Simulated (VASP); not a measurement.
# TiFe (Pm-3m) in VASP: single point with PBEsol

Aim: the single point of TiFe with PBEsol.

All numbers are computed with VASP 6.6.1; they aren't measurements. Logs are shortened: lines on timing, memory, paths and dates and some standing lists are left out, and cuts for length are marked.

### 1 The cell of the first run

The structure is cubic, space group Pm-3m (No. 221). The conventional cell has a = 2.976 Å, b = 2.976 Å, c = 2.976 Å, α = 90.00°, β = 90.00°, γ = 90.00°. Ti (site symmetry m-3m) has 8 Fe at 2.58 Å and 6 Ti at 2.98 Å within 3.4 Å. Fe (site symmetry m-3m) has 8 Ti at 2.58 Å and 6 Fe at 2.98 Å within 3.4 Å.

### 2 Single point, PBEsol, collinear spin, ferromagnetic start

Input file INCAR:

```
PREC = Accurate ; ENCUT = 600
EDIFF = 1E-6 ; ISMEAR = -1
SIGMA = 0.15 ; LREAL = False
LASPH = True ; NELM = 200
ALGO = Normal ; ISIF = 2
LWAVE = False ; LCHARG = False
ISPIN = 2 ; MAGMOM = 0 3.5
LORBIT = 11 ; LMAXMIX = 4
GGA = PS ; NBANDS = 21
GGA_COMPAT = False
```

Input file KPOINTS:

```
Automatic mesh
0
Gamma
  8 8 8
```

Input file POSCAR:

```
TiFe
1.0
    2.9760000000      0.0000000000      0.0000000000
    0.0000000000      2.9760000000      0.0000000000
    0.0000000000      0.0000000000      2.9760000000
Ti Fe
1 1
Direct
    0.5000000000      0.5000000000      0.5000000000
    0.0000000000      0.0000000000      0.0000000000
```

Potentials or basis: VASP PAW PBE potentials, release 64 (Ti_sv, Fe).

Run with:

```bash
$ cat potpaw_PBE.64/Ti_sv/POTCAR potpaw_PBE.64/Fe/POTCAR > POTCAR
$ mpirun -np 1 vasp_std > vasp.out
```

OUTCAR:

```text
PREC = Accurate
   ENCUT = 600
   EDIFF = 1E-6
   ISMEAR = -1
   LREAL = False
   LASPH = True
   NELM = 200
   ISIF = 2
   ISPIN = 2
   LORBIT = 11
   GGA = PS

 ion  position               nearest neighbor table
   1  0.500  0.500  0.500-   2 2.58   2 2.58   2 2.58   2 2.58   2 2.58   2 2.58   2 2.58   2 2.58

   2  0.000  0.000  0.000-   1 2.58   1 2.58   1 2.58   1 2.58   1 2.58   1 2.58   1 2.58   1 2.58

  LATTYP: Found a simple cubic cell.
 ALAT       =     2.9760000000

  Lattice vectors:

 A1 = (   2.9760000000,   0.0000000000,   0.0000000000)
 A2 = (   0.0000000000,   2.9760000000,   0.0000000000)
 A3 = (   0.0000000000,   0.0000000000,   2.9760000000)

Analysis of symmetry for initial positions (statically):
=====================================================================
 Subroutine PRICEL returns:
 Original cell was already a primitive cell.

 Routine SETGRP: Setting up the symmetry group for a
 simple cubic supercell.

 Subroutine GETGRP returns: Found 48 space group operations
 (whereof 48 operations were pure point group operations)
 out of a pool of 48 trial point group operations.

The static configuration has the point symmetry O_h .

Analysis of symmetry for dynamics (positions and initial velocities):
=====================================================================
 Subroutine PRICEL returns:
 Original cell was already a primitive cell.

 Routine SETGRP: Setting up the symmetry group for a
 simple cubic supercell.

 Subroutine GETGRP returns: Found 48 space group operations
 (whereof 48 operations were pure point group operations)
 out of a pool of 48 trial point group operations.

The dynamic configuration has the point symmetry O_h .

Analysis of structural, dynamic, and magnetic symmetry:
=====================================================================
 Subroutine PRICEL returns:
 Original cell was already a primitive cell.

 Routine SETGRP: Setting up the symmetry group for a
 simple cubic supercell.

 Subroutine GETGRP returns: Found 48 space group operations
 (whereof 48 operations were pure point group operations)
 out of a pool of 48 trial point group operations.

The overall configuration has the point symmetry O_h .

 Subroutine INISYM returns: Found 48 space group operations
 (whereof 48 operations are pure point group operations),
 and found     1 'primitive' translations

----------------------------------------------------------------------------------------

[... 108 lines left out ...]
   EFERMI_NEDOS =   21; number of points for ismear=-14 and -15
   IALGO  =     38    algorithm
   IMIX   =      4    mixing-type and parameters
     AMIX     =   0.40;   BMIX     =  1.00
     AMIX_MAG =   1.60;   BMIX_MAG =  1.00
  volume/ion in A,a.u.               =      13.18        88.93
  Fermi-wavevector in a.u.,A,eV,Ry     =   1.493202  2.821743 30.336261  2.229652
  Thomas-Fermi vector in A             =   2.605633
   LORBIT       =     11    0 simple, 1 ext, 2 COOP (PROOUT), +10 PAW based schemes
   GGA     = PS    functional components
   LHFCALC =     F    Hartree Fock is set to
   AEXX    =    0.0000 exact exchange contribution
   IVDW    =     0    specifies the selected vdW correction
   LEPSILON=     F    determine dielectric tensor
   LRPA    =     F    only Hartree local field effects (RPA)
 spin polarized calculation
  energy-cutoff  :      600.00
  volume of cell :       26.36
 maximum number of plane-waves:       912
 NGX is ok and might be reduce to    24
   NGX = 11   NGY = 11   NGZ = 11

 number of electron      19.9999999 magnetization       0.0020651

 number of electron      19.9999999 magnetization      -0.0001325

 Free energy of the ion-electron system (eV)
  ---------------------------------------------------
  ext. energy  EPLUGINS =         0.00000000
  ---------------------------------------------------
  free energy    TOTEN  =       -18.18625624 eV

  energy without entropy =      -18.10524321  energy(sigma->0) =      -18.14574973

 E-fermi :   8.0033     XC(G=0): -12.7874

 val. band max:        7.9096805756   @ k =   0.3750   0.0000   0.0000
 cond. band min:       8.0648838521   @ k =   0.5000   0.1250   0.0000
 fundamental gap:      0.1552032766
 Fermi energy:         8.0032997677

 spin component 1

 k-point     1 :       0.0000    0.0000    0.0000
  band No.  band energies     occupation
      1     -48.6185      1.00000
      2     -24.8095      1.00000
      3     -24.8095      1.00000
      4     -24.8095      1.00000
      5       0.6691      1.00000
      6       4.4438      1.00000
[... 565 lines left out ...]
     20      23.3733      0.00000
     21      24.7829      0.00000

 [... further k-points ...]

 spin component 2

 k-point     1 :       0.0000    0.0000    0.0000
  band No.  band energies     occupation
      1     -48.6183      1.00000
      2     -24.8094      1.00000
      3     -24.8094      1.00000
      4     -24.8094      1.00000
      5       0.6694      1.00000
      6       4.4437      1.00000
[... 565 lines left out ...]
     20      23.3735      0.00000
     21      24.7830      0.00000

 [... further k-points ...]
[... 5 lines left out ...]
  --------------------------------------------------------------------------------------
  -------------------------------------------------------------------------------------
  Total       -1.8706017     -1.8706017     -1.8706017      0.0000000      0.0000000      0.0000000
  in kB     -113.7085543   -113.7085543   -113.7085543      0.0000000      0.0000000      0.0000000
  external PRESSURE =    -113.7085543 kB  Pullay stress =       0.0000000 kB

 VOLUME and BASIS-vectors are now :
 -----------------------------------------------------------------------------
  energy-cutoff  :      600.00
  volume of cell :       26.36
      direct lattice vectors                 reciprocal lattice vectors
     2.976000000  0.000000000  0.000000000     0.336021505  0.000000000  0.000000000
     0.000000000  2.976000000  0.000000000     0.000000000  0.336021505  0.000000000
     0.000000000  0.000000000  2.976000000     0.000000000  0.000000000  0.336021505

 POSITION                                       TOTAL-FORCE (eV/Angst)
 -----------------------------------------------------------------------------------
      1.48800      1.48800      1.48800         0.000000      0.000000      0.000000
      0.00000      0.00000      0.00000         0.000000      0.000000      0.000000
 -----------------------------------------------------------------------------------
    total drift:                                0.000000      0.000000     -0.000000

  FREE ENERGIE OF THE ION-ELECTRON SYSTEM (eV)
  ---------------------------------------------------
  free  energy   TOTEN  =       -18.1862562415 eV

  energy  without entropy=      -18.1052432121  energy(sigma->0) =      -18.14574973

 total charge

# of ion       s       p       d       tot
------------------------------------------
    1        2.259   6.193   1.881  10.334
    2        0.504   0.471   6.364   7.338
--------------------------------------------------
tot          2.763   6.663   8.245  17.672

 magnetization (x)

# of ion       s       p       d       tot
------------------------------------------
    1        0.000   0.000   0.000   0.000
    2       -0.000   0.000  -0.000  -0.000
--------------------------------------------------
tot          0.000   0.000  -0.000  -0.000
```

It took 56 s on 1 thread of Intel Xeon 8481C, shared host; peak memory 0.17 GiB.

What came out:

```yaml
Free_energy: -18.1863 eV
Pressure: -11.4 GPa
Band_gap_on_the_k_mesh: zero (filled and empty bands overlap)
Net_moment: 0.00 μB per cell
Valence_electrons_inside_the_program's_atomic_spheres: Ti 10.33; Fe 7.34
```

Levels at points of the mesh, in eV from the Fermi level:
Spin up:
```csv
k point,band 7,band 8,band 9,band 10,band 11,band 12,band 13,band 14
"(0.00, 0.00, 0.00)",-3.56,-0.88,-0.88,-0.88,1.31,1.31,3.19,3.19
"(0.50, 0.00, 0.00)",-1.96,-0.94,-0.94,-0.55,-0.35,0.88,0.96,0.96
"(0.50, 0.50, 0.00)",-1.99,-1.99,0.10,0.51,1.04,1.04,1.76,3.16
"(0.50, 0.50, 0.50)",-1.99,-1.78,-1.78,-1.78,0.13,0.13,3.48,3.48
```
Spin down:
| k point | band 6 | band 7 | band 8 | band 9 | band 10 | band 11 | band 12 | band 13 | band 14 | band 15 |
| --- | --- | --- | --- | --- | --- | --- | --- | --- | --- | --- |
| (0.00, 0.00, 0.00) | -3.56 | -3.56 | -0.88 | -0.88 | -0.88 | 1.31 | 1.31 | 3.19 | 3.19 | 3.19 |
| (0.50, 0.00, 0.00) | -3.48 | -1.96 | -0.94 | -0.94 | -0.55 | -0.35 | 0.88 | 0.96 | 0.96 | 2.53 |
| (0.50, 0.50, 0.00) | -3.51 | -1.99 | -1.99 | 0.10 | 0.51 | 1.04 | 1.04 | 1.76 | 3.16 | 3.16 |
| (0.50, 0.50, 0.50) | -1.99 | -1.99 | -1.78 | -1.78 | -1.78 | 0.13 | 0.13 | 3.48 | 3.48 | 8.25 |

Caveat: the cell stands under tension; the moments typed at the start vanished in this run; the PAW data sets were made with another functional, which shifts forces and pressure a little.

The gap in the log of VASP goes by the Fermi energy; the results here count the filled bands.